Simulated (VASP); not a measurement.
```
CELL_PARAMETERS angstrom
      0.00000     3.16061     3.16061
      3.16061     0.00000     3.16061
      3.16061     3.16061     0.00000
ATOMIC_POSITIONS crystal
  Mg 0.25000 0.25000 0.25000
  Mg 0.75000 0.75000 0.75000
  Si 0.00000 0.00000 0.00000
```

All values below come from r2SCAN+rVV10, VASP's PBE PAW potentials (set 64) (plane waves; VASP). Run with 520 eV cut-off, 7×7×7 Γ-centred mesh, tetrahedra with Blöchl corrections, potentials Mg Si.

Question: Give the energies of bands 2 to 7 at the high-symmetry points, in eV from the valence-band maximum.

Answer: 
```csv
band,Γ,X,U,L,W
2,0.00,-4.59,-4.14,-4.95,-3.72
3,0.00,-2.06,-3.57,-0.74,-3.72
4,0.00,-2.06,-1.72,-0.74,-2.78
5,2.52,0.40,0.98,1.76,2.95
6,2.84,0.76,3.36,2.81,4.01
7,2.84,8.72,6.34,2.81,4.01
```

The gap is indirect, 0.40 eV, from the valence maximum at Γ to the conduction minimum at X.

Measured: gap 0.77 eV (computed value off by -0.37 eV), as given by Byungki Ryu et al., Journal of the Korean Physical Society (2019), arXiv:1905.06140.

The compound is Mg2Si in the antifluorite structure. It was relaxed first.
